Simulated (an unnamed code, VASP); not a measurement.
# PbO in two plane-wave programs, part 2 of 3

Aim: how closely do two programs agree when they are given the same cell, functional and k mesh?

VASP 6.6.1 and the unnamed code.

So far: The structure; VASP: band structure, HSE06.

The database entry behind the starting cell differs from later determinations by our own check (c about 1 % long), so it need not match the best structure at ambient conditions.

### Step 3. The unnamed code: band structure, HSE06

Level of this step: the unnamed code beside VASP: Kohn-Sham DFT, plane waves, HSE06 (unnamed code).

The unnamed code runs on its default PAW (the set named soft_2) files.

The same cell, functional, mesh and smearing now go to the unnamed code, which takes its cutoff from its data sets.

input.yaml reads:

```yaml
crystal:
  lattice:
    - [3.96, 0.0, 0.0]
    - [0.0, 3.96, 0.0]
    - [0.0, 0.0, 5.07]
  atoms:
    - { symbol: Pb, position: [0.5, 0.0, 0.761486] }
    - { symbol: Pb, position: [0.0, 0.5, 0.238514] }
    - { symbol: O, position: [0.5, 0.5, 0.0] }
    - { symbol: O, position: [0.0, 0.0, 0.0] }
hamiltonian:
  xc: { exchange: pbe, correlation: pbe, exx: { coeff: 0.25, omega: 0.2 } }
  pseudopotentials: { kind: paw }
kpoints:
  mp_grid: { grid: [4, 4, 3] }
  band_path:
    path:
      - [0.0, 0.0, 0.0]
      - [0.0, 0.44444, 0.0]
      - [0.33333, 0.5, 0.0]
      - [0.5, 0.5, 0.0]
      - [0.27778, 0.27778, 0.0]
      - [0.0, 0.0, 0.11111]
      - [0.0, 0.0, 0.5]
      - [0.0, 0.44444, 0.5]
      - [0.33333, 0.5, 0.5]
      - [0.27778, 0.27778, 0.5]
      - [0.0, 0.5, 0.11111]
      - [0.5, 0.5, 0.0]
      - [0.5, 0.5, 0.5]
    npoints: 1
scf:
  occupations: { method: gaussian, width: 0.03 }
  n_extra_bands: 8
output:
  forces: true
  stress: true
  eigenvalues: true
```

Command:

```bash
$ dft run input.yaml --threads 4 --pin off --max-ram 9216MiB --backend cpu --events-out ev --progress --plain --runs-dir out
```

Numbers of over 12 decimals in the logs are rounded to 6 here.

The log of the run:

```text
Warning: output.stress: scf.convergence.dr2_threshold = 1e-7 eV (the SCF's general default) is looser than the 4e-10 eV advised for a printed stress (1e-10 eV for each atom of the cell: 4). What an SCF threshold leaves in a stress goes as its square root, and in the free energy as the threshold itself, and one threshold admits the most on a small cell: [figures from the program's tests cut] Set scf.convergence.dr2_threshold to 4e-10 eV or tighter. The threshold is an SCF's pass mark: one that does not reach it within its budget of iterations ends unconverged, or closes short of it on a stop that the run arms, and scf.convergence.dr2_threshold's page says what that costs each kind of run
Warning: output.stress: scf.exx.energy_threshold = 1e-6 eV is looser than the 4e-8 eV advised for a stress under a hybrid functional (1e-8 eV for each atom of the cell: 4). Every SCF of the exchange loop can meet its threshold on dr2 while the loop round them stops early: no threshold on dr2 bounds what that leaves in the stress. Set scf.exx.energy_threshold to 4e-8 eV or tighter. The threshold is the loop's pass mark: a loop that does not reach it within its budget of cycles ends unconverged, and scf.exx.energy_threshold's page has the law
scf.n_extra_bands = 8 over 20 filled bands (N_el = 40.0): the run solves 28 bands
Engine: dft, aarch64-unknown-linux-gnu
Pseudopotentials: kind: paw
Pseudopotential: Pb, paw, valence charge 14, recommended cutoff 420 eV (normal), Pb.paw
Pseudopotential: O, paw, valence charge 6, recommended cutoff 420 eV (normal), O.paw
Functional definition: unnamed
  parameter a_1 = 0.25
  parameter omega_1 = 0.2/angstrom
  exchange = pbe_x + (-a_1)*pbe_x_sr(omega_1) + a_1*exact_x_sr(omega_1)
  correlation = pbe_c
Crystal: 4 atoms, lattice volume = 79.506 Å³
Basis set: ecut = 420 eV, 1577 PW (Γ), exchange–correlation on 54×54×72 points (8 copies of the dense FFT grid, shifted against one another)
Bands: 28, of which v1, the nominal top of the filled ones, is band 20 counted from 1 (19 counted from 0)
Symmetry: 16 space group operations
Space group: P4/nmm (ITA 129), of the structure as read, at distance tolerance 4.3e-5 Å
k-points: 12 of 48
Non-local potential: Pb, projectors of the file, l = 0: 2, l = 1: 2, l = 2: 2, l = 3: 2
Non-local potential: O, projectors of the file, l = 0: 2, l = 1: 2, l = 2: 1
PAW form: soft (Blöchl's): semilocal exchange-correlation on the pseudo side does not see the compensation charge
PAW frozen core: Pb, regenerated for the run's functional, and the local potential with it (the file was generated under x = pbe(κ = 0.804, μ = 0.219515), c = pbe(β = 0.066725))
PAW frozen core: O, regenerated for the run's functional, and the local potential with it (the file was generated under x = pbe(κ = 0.804, μ = 0.219515), c = pbe(β = 0.066725))
PAW one-centre angular grid: Pb, 590 points (default); XC on 64 Gauss nodes
PAW one-centre angular grid: O, 110 points (default); XC on 96 Gauss nodes
Initial density: superposition of atomic densities (neutral atoms: chi_scale 0, normalization atom), corrected by the library's trained network
Initial wavefunctions: pseudopotential atomic-orbital guess
Functional: x = pbe(κ = 0.804, μ = 0.219515), c = pbe(β = 0.066725), warm-up for x = pbe(κ = 0.804, μ = 0.219515) + 0.25 (exact − pbe) at short range (hse, ω = 0.2 Å⁻¹), c = pbe(β = 0.066725)
SCF iter   1: F=—  HF=-24947.053965 eV  |F-HF|=—  |Δ(HF+E_count)|=         —  Δρ=1.60e-3  dr2=1.46e-3  ethr=1.77e-3  ⟨swp⟩=12.5  Hψ=1599  notcnv=0
preconditioner: auto → none  [insulator: Δε(μ)=1.118 eV  Ē_g=17.433 eV  σ=0.030 eV  W_gap=1.00  n_scr=18 (ndim 8)  ℏωp=26.3 eV  f_vac=0.037  D(μ)=0.00/eV (n_scr^D=0)]
SCF iter   2: F=—  HF=-24947.054636 eV  |F-HF|=—  |Δ(HF+E_count)|=   6.71e-4  Δρ=7.68e-4  dr2=1.48e-4  ethr=3.65e-6  ⟨swp⟩=4.8  Hψ=1068  notcnv=0
SCF iter   3: F=-24947.054787 eV  HF=-24947.054766 eV  |F-HF|=2.14e-5  |Δ(HF+E_count)|=   1.30e-4  Δρ=3.71e-4  dr2=5.99e-5  ethr=3.70e-7  ⟨swp⟩=3.0  Hψ=656  notcnv=0
SCF 1 stopped early in 3 iterations: F = -24947.054787 eV  dr2 = 5.99e-5
  greatest PAW one-centre occupation: 0.983 electrons in one spin orbital (limit 2), on the Pb atom at site 1 (counted from 0), in its partial waves of l = 2
Initial density: handed on by an earlier stage of this run
Initial wavefunctions: those handed on with the density
Functional: x = pbe(κ = 0.804, μ = 0.219515) + 0.25 (exact − pbe) at short range (hse, ω = 0.2 Å⁻¹), c = pbe(β = 0.066725)
Exchange kernel: α = 0.2500, screened, ω = 0.2000 Å⁻¹, Wigner–Seitz truncation, v(0) = 1110.4085 eV·Å³, q-mesh 4×4×3, nearest image of the exchange supercell L = 15.21 Å, pair-density grid 24×24×24, without the augmentation charges, whose exchange is taken in its separable form by FFT convolution over the k-point mesh (sized by the pseudopotential files, 27×27×36 at the most), smooth part of the exact exchange by density-matrix convolution
Frozen-core exchange: fock
SCF iter   1: F=—  HF=-24953.595166 eV  |F-HF|=—  |Δ(HF+E_count)|=         —  Δρ=9.48e-3  dr2=8.84e-2  ethr=1.50e-6  ⟨swp⟩=6.8  Hψ=1667  notcnv=0
preconditioner: auto → none  [insulator: Δε(μ)=1.876 eV  Ē_g=19.694 eV  σ=0.030 eV  W_gap=1.00  n_scr=18 (ndim 8)  ℏωp=26.3 eV  f_vac=0.037  D(μ)=0.00/eV (n_scr^D=0)]
[...]
iter 7 solved again at ethr=3.08e-9 eV; its pass at ethr=1.13e-7 eV (dr2=1.23e-6 eV) is discarded
SCF iter   7: F=-24953.585959 eV  HF=-24953.585960 eV  |F-HF|=4.63e-7  |Δ(HF+E_count)|=   7.90e-6  Δρ=3.83e-5  dr2=2.58e-6  ethr=3.08e-9  ⟨swp⟩=4.1  Hψ=1582  notcnv=0
eigensolver tolerance schedule: the retry pair's looser diagonalisation over-reported the residual by 0.35 of it (diagonalisation noise at 0.37 of the residual, at the tolerance the schedule requests for it); recorded, not acted on — ethr = c·dr2/N_el stays at c = 1.0e-1
SCF 2 stopped early in 7 iterations: F = -24953.585959 eV  dr2 = 2.58e-6
  Residual-converged pass: ⟨swp⟩=3.3  Hψ=778  notcnv=0  max |occ|·‖R‖ = 6.7e-6 eV (tolerance 6.7e-6 eV)  dr2=2.56e-6  dr2_onsite=1.44e-7  max |Δocc| = 0.0e0
hybrid outer 1: dexx = +1.713e-2 eV, tail = 3.69e-5 eV
Exchange kernel: α = 0.2500, screened, ω = 0.2000 Å⁻¹, Wigner–Seitz truncation, v(0) = 1110.4085 eV·Å³, q-mesh 4×4×3, nearest image of the exchange supercell L = 15.21 Å, pair-density grid 24×24×24, without the augmentation charges, whose exchange is taken in its separable form by FFT convolution over the k-point mesh (sized by the pseudopotential files, 27×27×36 at the most), smooth part of the exact exchange by density-matrix convolution
Frozen-core exchange: fock
SCF iter   1: F=—  HF=-24953.585685 eV  |F-HF|=—  |Δ(HF+E_count)|=         —  Δρ=1.07e-4  dr2=1.09e-5  ethr=4.61e-7  ⟨swp⟩=2.6  Hψ=679  notcnv=0
preconditioner: auto → none  [insulator: Δε(μ)=1.781 eV  Ē_g=19.636 eV  σ=0.030 eV  W_gap=1.00  n_scr=18 (ndim 8)  ℏωp=26.3 eV  f_vac=0.042  D(μ)=0.00/eV (n_scr^D=0)]
SCF iter   2: F=—  HF=-24953.585684 eV  |F-HF|=—  |Δ(HF+E_count)|=   1.32e-6  Δρ=1.82e-5  dr2=1.78e-7  ethr=2.48e-8  ⟨swp⟩=3.8  Hψ=766  notcnv=0
SCF iter   3: F=—  HF=-24953.585685 eV  |F-HF|=—  |Δ(HF+E_count)|=   5.78e-7  Δρ=1.03e-5  dr2=5.83e-8  ethr=1.91e-10  ⟨swp⟩=4.0  Hψ=1150  notcnv=0
SCF iter   4: F=—  HF=-24953.585685 eV  |F-HF|=—  |Δ(HF+E_count)|=   2.07e-9  Δρ=3.55e-6  dr2=4.16e-9  ethr=1.18e-10  ⟨swp⟩=2.0  Hψ=578  notcnv=0
SCF iter   5: F=-24953.585685 eV  HF=-24953.585685 eV  |F-HF|=1.12e-9  |Δ(HF+E_count)|=   1.28e-8  Δρ=1.13e-6  dr2=1.32e-9  ethr=7.37e-12  ⟨swp⟩=4.2  Hψ=886  notcnv=0
SCF 3 converged in 5 iterations: F = -24953.585685 eV  dr2 = 1.32e-9
  Residual-converged pass: ⟨swp⟩=3.2  Hψ=752  notcnv=0  max |occ|·‖R‖ = 6.0e-7 eV (tolerance 6.3e-7 eV)  dr2=1.32e-9  dr2_onsite=1.41e-10  max |Δocc| = 0.0e0
hybrid outer 2: dexx = +5.201e-7 eV, tail = 1.29e-8 eV, Δε = 3.16e-3 eV (about 7.30e-5 eV left of the loop's levels), ΔF = 2.66e-2 eV/Å (tail 2.63e-3)
Exchange kernel: α = 0.2500, screened, ω = 0.2000 Å⁻¹, Wigner–Seitz truncation, v(0) = 1110.4085 eV·Å³, q-mesh 4×4×3, nearest image of the exchange supercell L = 15.21 Å, pair-density grid 24×24×24, without the augmentation charges, whose exchange is taken in its separable form by FFT convolution over the k-point mesh (sized by the pseudopotential files, 27×27×36 at the most), smooth part of the exact exchange by density-matrix convolution
Frozen-core exchange: fock
SCF iter   1: F=—  HF=-24953.585685 eV  |F-HF|=—  |Δ(HF+E_count)|=         —  Δρ=2.11e-6  dr2=3.77e-9  ethr=1.61e-10  ⟨swp⟩=4.7  Hψ=806  notcnv=0
preconditioner: auto → none  [insulator: Δε(μ)=1.782 eV  Ē_g=19.637 eV  σ=0.030 eV  W_gap=1.00  n_scr=18 (ndim 8)  ℏωp=26.3 eV  f_vac=0.042  D(μ)=0.00/eV (n_scr^D=0)]
SCF iter   2: F=-24953.585685 eV  HF=-24953.585685 eV  |F-HF|=1.82e-11  |Δ(HF+E_count)|=  6.62e-10  Δρ=3.12e-7  dr2=9.77e-11  ethr=8.78e-12  ⟨swp⟩=3.0  Hψ=671  notcnv=0
SCF 4 converged in 2 iterations: F = -24953.585685 eV  dr2 = 9.77e-11
  Residual-converged pass: ⟨swp⟩=4.0  Hψ=881  notcnv=0  max |occ|·‖R‖ = 3.1e-7 eV (tolerance 3.3e-7 eV)  dr2=8.67e-11  dr2_onsite=4.65e-12  max |Δocc| = 0.0e0
hybrid outer 3: dexx = +2.219e-10 eV, tail = 2.12e-10 eV, Δε = 3.49e-5 eV (about 6.54e-6 eV left of the loop's levels), ΔF = 1.24e-4 eV/Å (tail 3.58e-4)
NSCF: frozen V_eff on 13 k-points
hybrid SCF converged: 3 outer / 14 inner (+3 warm-up), last move |dexx| = 2.22e-10 eV, tail = 2.12e-10 eV
Stability not checked: this state was not tested for a lower state beside it, because the functional holds exact exchange (a hybrid, or Hartree-Fock), whose exchange loop this test does not read (fock_operator; see scf.lower_state_search)
Free energy (F): -24953.585685 eV
Frozen-core exchange: fock
Harris-Foulkes:  -24953.585685 eV  (|F-HF|=1.82e-11)
Internal energy: -24953.585685 eV  (E = F + TS)
E sigma→0 (E₀):  -24953.585685 eV
Fermi energy:    8.965725 eV
--- Per-component energies (eV) ---
  E_band       = -171.992086
  E_kinetic    = 929.209906
  E_local      = -3118.969484  (includes V_loc(G=0)·N_el)
  E_nonlocal   = 796.166028
  E_hartree    = 1247.916802
  E_xc         = -468.260009
  E_vxc        = -359.961759  (∫ρ·V_xc dr)
  E_exx        = -101.996541  (= α·E_x^exact, valence–valence)
  E_paw        = -21157.572470  (= ΣΔE_a)
  E_vpaw       = -710.282243  (= ΣTr[D̂ρ^β])
  E_aug_tail   = 0.004793  (compensation charges beyond the density's cutoff)
  E_ewald      = -3080.695928
  E_core_change = 0.611217  (= ΣΔE_core)
  E_smearing   = -0.000000  (= −TS)
  E_closure    = 0.000002  (closes the sum)
  Σ components = -24953.585685   (vs F -24953.585685, Δ=0.00e0)
--- Forces (eV/Å), atoms counted from 1 ---
  atom   1  Pb     0.00000000     0.00000000     0.57972238
  atom   2  Pb     0.00000000     0.00000000    -0.57972238
  atom   3  O      0.00000000     0.00000000     0.00000000
  atom   4  O      0.00000000     0.00000000    -0.00000000
  max |Σ_I F_I| component: 1.67e-16 eV/Å
--- Stress (GPa, compression-positive) ---
        0.284391       0.000000       0.000000
        0.000000       0.284391       0.000000
        0.000000       0.000000      -0.727817
  P = ⅓ Tr σ = -0.0530 GPa (-0.530 kbar)
--- Band table (eV; the first three rows and the last of 12) ---
  k-point 0: bands = [... 16 lower, 5.8114, 5.9344, 5.9344, 8.0749, 11.3352, 14.5347, 14.6117, 14.6117, ... 4 higher]
  k-point 1: bands = [... 16 lower, 5.7823, 5.9180, 5.9180, 7.1661, 11.0018, 13.1652, 13.1652, 13.6178, ... 4 higher]
  k-point 2: bands = [... 16 lower, 5.0259, 5.4898, 5.6121, 7.7306, 12.4320, 12.5226, 14.5389, 14.9795, ... 4 higher]
  k-point 11: bands = [... 16 lower, 5.6632, 5.6632, 6.5968, 6.5968, 11.2690, 11.2690, 14.7601, 14.7601, ... 4 higher]
```

Run time: 38 s. Hardware: 4 threads of Arm Neoverse V2, shared host; peak memory 1.1 GiB; 2.3 min of CPU time.

The column dr2 measures how far the density is from self-consistency, as an energy; F and HF (Harris–Foulkes) agree once it is small.

### Step 4. Side by side

Known differences besides the PAW data sets themselves: exact exchange at q = 0 is treated differently, which shows on coarse meshes; VASP keeps PBE cores, the unnamed code makes them for the functional; the cutoff is 420 eV in the unnamed code and 460 eV in VASP; VASP takes a coarser grid for exact exchange (PRECFOCK = Fast). Total energies have different zeros and are not compared.

Both answers:

```csv
quantity,unnamed code,VASP,difference
gap over the path points (eV),1.782,1.788,-0.006
```

Forces (eV/Å; atoms numbered as in POSCAR):

```csv
atom,"unnamed code x, y, z","VASP x, y, z"
Pb1,"0.000, 0.000, 0.580","0.000, 0.000, 0.520"
Pb2,"0.000, 0.000, -0.580","0.000, 0.000, -0.520"
O3,"0.000, 0.000, 0.000","0.000, 0.000, 0.000"
O4,"0.000, 0.000, 0.000","0.000, 0.000, 0.000"
```

Levels at points of the path, from each program's valence-band top (eV; 4 filled, then empty):

```csv
k (reciprocal lattice),unnamed code,VASP
0.000 0.000 0.000,-2.26 -2.14 -2.14 0.00 3.26 6.46 6.54,-2.27 -2.14 -2.14 0.00 3.24 6.45 6.55
0.000 0.444 0.000,-3.61 -3.36 -2.35 -1.64 4.07 4.29 7.46,-3.61 -3.36 -2.34 -1.63 4.07 4.29 7.45
0.333 0.500 0.000,-2.24 -2.24 -1.73 -1.73 2.53 2.53 6.18,-2.23 -2.23 -1.72 -1.72 2.54 2.54 6.18
0.500 0.500 0.000,-1.96 -1.96 -1.48 -1.48 1.78 1.78 6.06,-1.95 -1.95 -1.48 -1.48 1.79 1.79 6.06
0.278 0.278 0.000,-3.25 -3.25 -1.68 -0.85 3.42 3.92 5.70,-3.26 -3.25 -1.68 -0.85 3.43 3.91 5.70
0.000 0.000 0.111,-2.27 -2.14 -2.14 -0.10 3.16 6.13 6.13,-2.27 -2.14 -2.14 -0.10 3.14 6.13 6.13
0.000 0.000 0.500,-2.30 -2.16 -2.16 -1.40 2.95 4.82 4.82,-2.30 -2.16 -2.16 -1.40 2.92 4.83 4.83
0.000 0.444 0.500,-3.80 -3.35 -1.34 -1.32 3.49 4.10 6.85,-3.80 -3.35 -1.33 -1.31 3.49 4.09 6.86
0.333 0.500 0.500,-2.14 -2.14 -1.82 -1.82 4.26 4.26 5.21,-2.13 -2.13 -1.82 -1.82 4.27 4.27 5.21
0.278 0.278 0.500,-3.09 -1.99 -1.68 -1.51 3.38 4.36 4.90,-3.10 -1.98 -1.68 -1.50 3.38 4.37 4.89
```

The forces differ by 24 meV/Å r.m.s., which is 11.5 % of the r.m.s. force of 0.21 eV/Å (both taken over all components). Among the levels compared (up to four filled and three empty ones at each point), filled levels agree within 10 meV and empty ones within 27 meV.

### Step 5. Further runs

The difference is large enough to ask for its cause, so further runs change the set-up of one program at a time, as the table lists.

```csv
run,r.m.s. force difference (% of the r.m.s. force)
as above,11
"cores kept as stored, as VASP does",11
The unnamed code's larger PAW set (cutoff 900 eV),9.0
norm-conserving potentials (cutoff 1240 eV),41
```

Wall times of the further runs, in the table's order: the unnamed code 37 s, the unnamed code 2.8 min and the unnamed code 2.1 min, on 4 threads of Arm Neoverse V2, shared host.

### Step 6. VASP: band structure, PBE0

Levels along a path test the potential and the projectors away from the mesh points.

INCAR reads:

```
SYSTEM = PbO
PREC = Accurate
ENCUT = 460
EDIFF = 1E-06
NELM = 100
ISMEAR = 0
SIGMA = 0.03
LREAL = .FALSE.
ALGO = Normal
LHFCALC = .TRUE.
AEXX = 0.25
GGA = PE
LASPH = .TRUE.
NBANDS = 26
PRECFOCK = Fast
HFRCUT = -1
LORBIT = 11
LWAVE = .FALSE.
LCHARG = .FALSE.
KPAR = 4
```

POSCAR reads:

```
PbO
1.0
    3.9600000000      0.0000000000      0.0000000000
    0.0000000000      3.9600000000      0.0000000000
    0.0000000000      0.0000000000      5.0700000000
Pb O
2 2
Direct
    0.5000000000      0.0000000000      0.7614860000
    0.0000000000      0.5000000000      0.2385140000
    0.5000000000      0.5000000000      0.0000000000
    0.0000000000      0.0000000000      0.0000000000
```

KPOINTS reads:

```
Automatic mesh
0
Gamma
4 4 3
0 0 0
```

KPOINTS_OPT reads:

```
Line mode
10
Line-mode
Reciprocal
  0.00000000   0.00000000   0.00000000 GAMMA
  0.00000000   0.50000000   0.00000000 X

  0.00000000   0.50000000   0.00000000 X
  0.50000000   0.50000000   0.00000000 M

  0.50000000   0.50000000   0.00000000 M
  0.00000000   0.00000000   0.00000000 GAMMA

  0.00000000   0.00000000   0.00000000 GAMMA
  0.00000000   0.00000000   0.50000000 Z

  0.00000000   0.00000000   0.50000000 Z
  0.00000000   0.50000000   0.50000000 R

  0.00000000   0.50000000   0.50000000 R
  0.50000000   0.50000000   0.50000000 A

  0.50000000   0.50000000   0.50000000 A
  0.00000000   0.00000000   0.50000000 Z

  0.00000000   0.50000000   0.00000000 X
  0.00000000   0.50000000   0.50000000 R

  0.50000000   0.50000000   0.00000000 M
  0.50000000   0.50000000   0.50000000 A
```

The projector-augmented-wave data sets are Pb_d and O (PBE family, release 64).

Command:

```bash
$ mpirun -np 4 vasp_std
```

The log of the run:

```text
[banner, memory and clock lines left out]
running    4 mpi-ranks, on    1 nodes
[...]
LDA part: xc-table for (Slater+PW92), standard interpolation
 found WAVECAR, reading the header
 POSCAR, INCAR and KPOINTS ok, starting setup
[...]
HFRCUT set to (new)   9.694312
 reading WAVECAR
 the WAVECAR file was read successfully
 initial charge from wavefunction
 entering main loop
       N       E                     dE             d eps       ncg     rms          rms(c)
DAV:   1    -0.285973452547E+02   -0.28597E+02   -0.24902E+00   764   0.192E+01    0.176E+00
DAV:   2    -0.285642135159E+02    0.33132E-01   -0.29138E-01   758   0.442E+00    0.891E-01
DAV:   3    -0.285596553549E+02    0.45582E-02   -0.12607E-01   930   0.261E+00    0.573E-01
DAV:   4    -0.285589899493E+02    0.66541E-03   -0.56902E-03   820   0.134E+00    0.337E-01
DAV:   5    -0.285578928766E+02    0.10971E-02   -0.60968E-03   938   0.828E-01    0.133E-01
DAV:   6    -0.285579951470E+02   -0.10227E-03   -0.85430E-04   650   0.214E-01    0.784E-02
[...]
1 F= -.28557931E+02 E0= -.28557931E+02  d E =-.708731E-15
 Start KPOINTS_OPT (optional k-point list driver)
k-point batch [1-12\90]
       N       E                     dE             ncg
DAV:   1     0.246486112775E+04   -0.39705E+04      624
DAV:   2    -0.305794121699E+04   -0.55228E+04      628
DAV:   3    -0.381804673032E+04   -0.76011E+03      778
DAV:   4    -0.387685106231E+04   -0.58804E+02      760
DAV:   5    -0.387866292691E+04   -0.18119E+01      864
DAV:   6    -0.387873100995E+04   -0.68083E-01      912
DAV:   7    -0.387873341331E+04   -0.24034E-02      912
DAV:   8    -0.387873344626E+04   -0.32941E-04      872
DAV:   9    -0.387873344693E+04   -0.67382E-06      632
[...]
k-point batch [85-90\90]
       N       E                     dE             ncg
DAV:   1     0.870245350728E+04   -0.70095E+04      312
DAV:   2     0.599650087121E+04   -0.27060E+04      338
DAV:   3     0.563458320272E+04   -0.36192E+03      364
DAV:   4     0.560765641271E+04   -0.26927E+02      368
DAV:   5     0.560662512142E+04   -0.10313E+01      382
DAV:   6     0.560659117853E+04   -0.33943E-01      418
DAV:   7     0.560658978845E+04   -0.13901E-02      418
DAV:   8     0.560658975704E+04   -0.31410E-04      408
DAV:   9     0.560658975673E+04   -0.30588E-06      258
```

(Part 2 of 3 ends here.)

[Lines on the potential files, build, host, timing and source positions are cut from VASP's logs without a mark.]

[Logs are printed without paths, hosts, clocks, repeated set-up lines and the standing remarks that a program may print on its own settings, such as how far it seeks lower states.]

[Hosts, paths, dates, database ids (printed as entryN), source tags and the programs' standing remarks are cut or masked in the printed files.]
